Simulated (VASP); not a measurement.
# Y4Si7Rh8 (a cell with a defect) in VASP: single point with PBEsol

Aim: the single point of Y4Si7Rh8 (a cell with a defect) with PBEsol.

Everything below comes from runs of VASP 6.6.1. Logs are shortened: lines on timing, memory, paths and dates and some standing lists are left out, and cuts for length are marked.

### Step 1. The cell of the first run

The cell holds a defect, 19 atoms: a = 7.985 Å, b = 7.985 Å, c = 5.666 Å, α = 69.37°, β = 69.37°, γ = 90.00°.

### Step 2. Single point, PBEsol

File INCAR:

```
SYSTEM = Y4Si7Rh8
PREC = Accurate
ENCUT = 520
EDIFF = 1E-6
ISMEAR = -1
SIGMA = 0.05
LREAL = Auto
LASPH = .True.
NELM = 100
ALGO = Normal
ISIF = 2
LWAVE = .False.
LCHARG = .True.
GGA = PS
LELF = .True.
LVHAR = .True.
NBANDS = 111
```

File KPOINTS:

```
regular mesh
0
Gamma
  2 2 3
  0 0 0
```

File POSCAR:

```
Y4Si7Rh8
1.0
    0.0000000000      7.9847920000      0.0000000000
    7.9847920000      0.0000000000      0.0000000000
    1.9961980000      1.9961980000     -4.9123440000
Rh Y Si
8 4 7
Direct
    0.3888252040      0.1302537847      0.4778832671
    0.1124010566      0.3696410699      0.5225122671
    0.3754587307      0.6250687393      0.5002345113
    0.1257304230      0.8747962721      0.5002343077
    0.8653206369      0.1351964208      0.5003039282
    0.6358590559      0.3646566251      0.5002974140
    0.8703023889      0.6117329734      0.5225220384
    0.6309159808      0.8881618802      0.4778865242
    0.0062438776     -0.0057015808      0.0002218900
    0.0086279456      0.5079653109     -0.0049951713
    0.4925334915     -0.0081298946      0.0054611403
    0.4949590306      0.5055834777      0.0002204650
    0.1819206690      0.1892415861      0.2561866596
    0.3192548686      0.3106200789      0.7442860272
    0.1831551752      0.6824936677      0.2537338590
    0.3180554486      0.8173944421      0.7466826427
    0.7505572244      0.2498979712      0.0002648430
    0.6899035587      0.6812554937      0.2561958202
    0.8112841071      0.8185941285      0.7442819558
```

Potentials or basis: VASP PAW PBE potentials, release 64 (Rh_pv, Y_sv, Si).

Started as:

```bash
$ cat potpaw_PBE.64/Rh_pv/POTCAR potpaw_PBE.64/Y_sv/POTCAR potpaw_PBE.64/Si/POTCAR > POTCAR
$ mpirun -np 1 vasp_std > vasp.out
```

OUTCAR:

```text
SYSTEM = Y4Si7Rh8
   PREC = Accurate
   ENCUT = 520
   EDIFF = 1E-6
   ISMEAR = -1
   LREAL = Auto
   LASPH = .True.
   NELM = 100
   ISIF = 2
   GGA = PS

 ion  position               nearest neighbor table
   1  0.389  0.130  0.478-  13 2.36  16 2.36  14 2.37   8 2.73   6 2.78   4 2.87   2 2.92  17 3.04
                            11 3.10  12 3.11  11 3.20   9 3.26
   2  0.112  0.370  0.523-  14 2.36  15 2.36  13 2.37   7 2.73   5 2.78   3 2.87   1 2.92  17 3.04
                            10 3.10   9 3.11  10 3.20  12 3.26
   3  0.375  0.625  0.500-  18 2.35  14 2.35  16 2.36  15 2.36   4 2.82   2 2.87   8 2.87   6 2.94
                            11 3.11  10 3.11  12 3.14  12 3.14
   4  0.126  0.875  0.500-  13 2.35  19 2.35  16 2.36  15 2.36   3 2.82   7 2.87   1 2.87   5 2.94
                            11 3.11  10 3.11   9 3.14   9 3.14
   5  0.865  0.135  0.500-  19 2.37  13 2.37   6 2.59   2 2.78   8 2.78   4 2.94  17 3.11  17 3.12
                            11 3.17  10 3.17   9 3.25   9 3.25
   6  0.636  0.365  0.500-  14 2.37  18 2.37   5 2.59   7 2.78   1 2.78   3 2.94  17 3.11  17 3.12
                            11 3.17  10 3.17  12 3.25  12 3.25
   7  0.870  0.612  0.523-  19 2.36  15 2.36  18 2.37   2 2.73   6 2.78   4 2.87   8 2.92  17 3.04
                            10 3.10  12 3.11  10 3.20   9 3.26
   8  0.631  0.888  0.478-  18 2.36  16 2.36  19 2.37   1 2.73   5 2.78   3 2.87   7 2.92  17 3.04
                            11 3.10   9 3.11  11 3.20  12 3.26
   9  0.006  0.994  0.000-  17 2.89  15 3.03  16 3.03  13 3.09  19 3.09  14 3.10  18 3.10   8 3.11
[... 7 lines left out ...]
  13  0.182  0.189  0.256-   4 2.35   1 2.36   2 2.37   5 2.37  14 2.52  10 3.06   9 3.09  12 3.10
                            11 3.12   9 3.66
  14  0.319  0.311  0.744-   3 2.35   2 2.36   1 2.37   6 2.37  13 2.52  11 3.06  12 3.09   9 3.10
                            10 3.12  12 3.66
  15  0.183  0.682  0.254-   4 2.36   3 2.36   2 2.36   7 2.36  16 2.49  10 2.99  12 3.03   9 3.03
                            11 3.05  10 3.64
  16  0.318  0.817  0.747-   4 2.36   3 2.36   1 2.36   8 2.36  15 2.49  11 2.98  12 3.03   9 3.03
                            10 3.05  11 3.64
  17  0.751  0.250  0.000-  12 2.89   9 2.89  11 2.90  10 2.90   1 3.04   8 3.04   7 3.04   2 3.04
                             5 3.11   6 3.11   6 3.12   5 3.12
  18  0.690  0.681  0.256-   3 2.35   8 2.36   7 2.37   6 2.37  19 2.52  10 3.06  12 3.09   9 3.10
                            11 3.12  12 3.66
  19  0.811  0.819  0.744-   4 2.35   7 2.36   8 2.37   5 2.37  18 2.52  11 3.06   9 3.09  12 3.10
                            10 3.12   9 3.66

  LATTYP: Found a base centered monoclinic cell.
 ALAT       =    11.2922011391
 B/A-ratio  =     1.0000000000
 C/A-ratio  =     0.5017401935
 COS(beta)  =    -0.4982658420

  Lattice vectors:

 A1 = (   0.0000000000,  -7.9847920000,   0.0000000000)
 A2 = (  -7.9847920000,   0.0000000000,   0.0000000000)
 A3 = (   1.9961980000,   1.9961980000,  -4.9123440000)

Analysis of symmetry for initial positions (statically):
[... 158 lines left out ...]
   EFERMI_NEDOS =   21; number of points for ismear=-14 and -15
   IALGO  =     38    algorithm
   IMIX   =      4    mixing-type and parameters
     AMIX     =   0.40;   BMIX     =  1.00
     AMIX_MAG =   1.60;   BMIX_MAG =  1.00
  volume/ion in A,a.u.               =      16.48       111.24
  Fermi-wavevector in a.u.,A,eV,Ry     =   1.390710  2.628061 26.314679  1.934074
  Thomas-Fermi vector in A             =   2.514619
   LORBIT       =      0    0 simple, 1 ext, 2 COOP (PROOUT), +10 PAW based schemes
   GGA     = PS    functional components
   LHFCALC =     F    Hartree Fock is set to
   AEXX    =    0.0000 exact exchange contribution
   IVDW    =     0    specifies the selected vdW correction
   LEPSILON=     F    determine dielectric tensor
   LRPA    =     F    only Hartree local field effects (RPA)
 non-spin polarized calculation
  energy-cutoff  :      520.00
  volume of cell :      313.20
 maximum number of plane-waves:      8454
 NGX is ok and might be reduce to    60
   NGX = 29   NGY = 29   NGZ = 21

 number of electron     192.0000000 magnetization

 Free energy of the ion-electron system (eV)
  ---------------------------------------------------
  ext. energy  EPLUGINS =         0.00000000
  ---------------------------------------------------
  free energy    TOTEN  =      -151.40441101 eV

  energy without entropy =     -151.31392184  energy(sigma->0) =     -151.35916643

 E-fermi :   8.4949     XC(G=0): -12.0221

 val. band max:        8.4937011712   @ k =   0.0000   0.0000   0.0000
 cond. band min:       8.4966289304   @ k =   0.0000   0.0000   0.3333
 fundamental gap:      0.0029277593
 Fermi energy:         8.4949264428

 k-point     1 :       0.0000    0.0000    0.0000
  band No.  band energies     occupation
      1     -38.3032      2.00000
      2     -38.2503      2.00000
      3     -38.2329      2.00000
      4     -38.1733      2.00000
      5     -38.1052      2.00000
      6     -38.0910      2.00000
[... 655 lines left out ...]
    107      10.6347      0.00000
    108      11.1569      0.00000
 [bands above 108 left out]

------------------------ aborting loop because EDIFF is reached ----------------------------------------

  FORCE on cell =-STRESS in cart. coord.  units (eV):
  Direction    XX          YY          ZZ          XY          YZ          ZX
  --------------------------------------------------------------------------------------
  -------------------------------------------------------------------------------------
  Total        0.7485251      0.7485251    -15.5989176      0.2449467     -1.0554990     -1.0555012
  in kB        3.8291378      3.8291378    -79.7974585      1.2530434     -5.3994861     -5.3994971
  external PRESSURE =     -24.0463943 kB  Pullay stress =       0.0000000 kB

 VOLUME and BASIS-vectors are now :
 -----------------------------------------------------------------------------
  energy-cutoff  :      520.00
  volume of cell :      313.20
      direct lattice vectors                 reciprocal lattice vectors
     0.000000000  7.984792000  0.000000000     0.000000000  0.125238078  0.050892201
     7.984792000  0.000000000  0.000000000     0.125238078  0.000000000  0.050892201
     1.996198000  1.996198000 -4.912344000     0.000000000  0.000000000 -0.203568805

 POSITION                                       TOTAL-FORCE (eV/Angst)
 -----------------------------------------------------------------------------------
      1.99400      4.05864     -2.34753        -0.001959      0.048176      0.009987
      3.99455      1.94054     -2.56676         0.001701     -0.049431     -0.009511
      5.98961      3.99653     -2.45732         0.010859     -0.010943      0.000216
      7.98363      2.00250     -2.45732        -0.010943      0.010859      0.000216
      2.07822      7.90811     -2.45766         0.003485     -0.002663     -0.000621
      3.91040      6.07589     -2.45763        -0.002663      0.003485     -0.000621
[... 11 lines left out ...]
      5.95110      6.02015     -1.25852        -0.010364      0.013810      0.008892
      8.02204      7.96367     -3.65617         0.010183     -0.012894     -0.008494
 -----------------------------------------------------------------------------------
    total drift:                                0.108058     -0.104172      0.003751

  FREE ENERGIE OF THE ION-ELECTRON SYSTEM (eV)
  ---------------------------------------------------
  free  energy   TOTEN  =      -151.4044110133 eV

  energy  without entropy=     -151.3139218395  energy(sigma->0) =     -151.35916643
```

OSZICAR:

```text
N       E                     dE             d eps       ncg     rms          rms(c)
DAV:   1     0.190419325300E+04    0.19042E+04   -0.10828E+05  1452   0.179E+03
DAV:   2    -0.343335055568E+02   -0.19385E+04   -0.18772E+04  1430   0.509E+02
DAV:   3    -0.153577188888E+03   -0.11924E+03   -0.11452E+03  1752   0.107E+02
DAV:   4    -0.159472434080E+03   -0.58952E+01   -0.58667E+01  1928   0.184E+01
DAV:   5    -0.159644403465E+03   -0.17197E+00   -0.17185E+00  1760   0.312E+00    0.724E+01
DAV:   6    -0.153826844834E+03    0.58176E+01   -0.45903E+01  1473   0.248E+01    0.382E+01
DAV:   7    -0.155639901565E+03   -0.18131E+01   -0.39377E+01  1633   0.260E+01    0.356E+01
DAV:   8    -0.154697083807E+03    0.94282E+00   -0.38523E+01  1581   0.215E+01    0.183E+01
DAV:   9    -0.151474442203E+03    0.32226E+01   -0.12160E+01  1707   0.169E+01    0.465E+00
DAV:  10    -0.151424937301E+03    0.49505E-01   -0.16415E+00  1480   0.455E+00    0.210E+00
DAV:  11    -0.151418718804E+03    0.62185E-02   -0.24643E-01  1560   0.272E+00    0.128E+00
DAV:  12    -0.151405771895E+03    0.12947E-01   -0.69922E-02  1616   0.156E+00    0.631E-01
DAV:  13    -0.151404553368E+03    0.12185E-02   -0.72204E-03  1536   0.418E-01    0.183E-01
DAV:  14    -0.151404439768E+03    0.11360E-03   -0.13401E-03  1560   0.142E-01    0.798E-02
DAV:  15    -0.151404435932E+03    0.38366E-05   -0.28738E-04  1720   0.119E-01    0.470E-02
DAV:  16    -0.151404413367E+03    0.22565E-04   -0.10388E-04  1592   0.764E-02    0.171E-02
DAV:  17    -0.151404411934E+03    0.14322E-05   -0.98605E-06  1384   0.160E-02    0.772E-03
DAV:  18    -0.151404411013E+03    0.92100E-06   -0.13990E-06   792   0.679E-03
   1 F= -.15140441E+03 E0= -.15135917E+03  d E =-.904892E-01
```

stdout:

```text
POSCAR found type information on POSCAR RhY Si
 POSCAR found :  3 types and      19 ions
 scaLAPACK will be used
 -----------------------------------------------------------------------------
|                                                                             |
|                                                                             |
|     You enforced a specific xc type in the INCAR file but a different       |
|     I HOPE YOU KNOW WHAT YOU ARE DOING!                                     |
|                                                                             |
 -----------------------------------------------------------------------------

 LDA part: xc-table for (Slater+PW92), standard interpolation
 POSCAR, INCAR and KPOINTS ok, starting setup
 FFT: planning ... GRIDC
 FFT: planning ... GRID_SOFT
 FFT: planning ... GRID
 WAVECAR not read
 entering main loop
```

Run time: 9.3 min. Hardware: 1 thread of Intel Xeon Platinum 8488C (Sapphire Rapids), shared host; peak memory 0.47 GiB.

What came out:

| Item | Value |
| --- | --- |
| Free energy | -151.4044 eV |
| Pressure | -2.4 GPa |
| Largest force | 0.050 eV/Å |
| Band gap on the k mesh | zero (bands 96 and 97 overlap by 0.77 eV) |

Forces in eV/Å, atoms in the order of the input:
```
Rh  -0.002  0.048  0.010
Rh   0.002 -0.049 -0.010
Rh   0.011 -0.011  0.000
Rh  -0.011  0.011  0.000
Rh   0.003 -0.003 -0.001
Rh  -0.003  0.003 -0.001
Rh  -0.049  0.002 -0.010
Rh   0.048 -0.002  0.010
Y   -0.002  0.001  0.000
Y    0.012  0.012 -0.006
Y   -0.011 -0.011  0.006
Y    0.001 -0.002  0.000
Si   0.014 -0.010  0.009
Si  -0.013  0.010 -0.008
Si  -0.011 -0.011  0.001
Si   0.011  0.011 -0.001
Si   0.000  0.000 -0.001
Si  -0.010  0.014  0.009
Si   0.010 -0.013 -0.008
```

Levels at points of the mesh, in eV from the Fermi level:
```
           k point  band 92  band 93  band 94  band 95  band 96  band 97  band 98  band 99
(0.00, 0.00, 0.00)    -0.84    -0.75    -0.63    -0.61    -0.44    -0.22    -0.06     0.00
(0.50, 0.00, 0.00)    -1.02    -0.96    -0.78    -0.44    -0.40    -0.19    -0.10     0.08
(0.50, 0.50, 0.00)    -0.99    -0.90    -0.67    -0.56     0.08     0.09     0.23     0.29
```

Caveat: the k points lie up to 0.43 Å⁻¹ apart, too coarse for converged energies and pressures of a metal; the PAW data sets were made with another functional, which shifts forces and pressure a little.
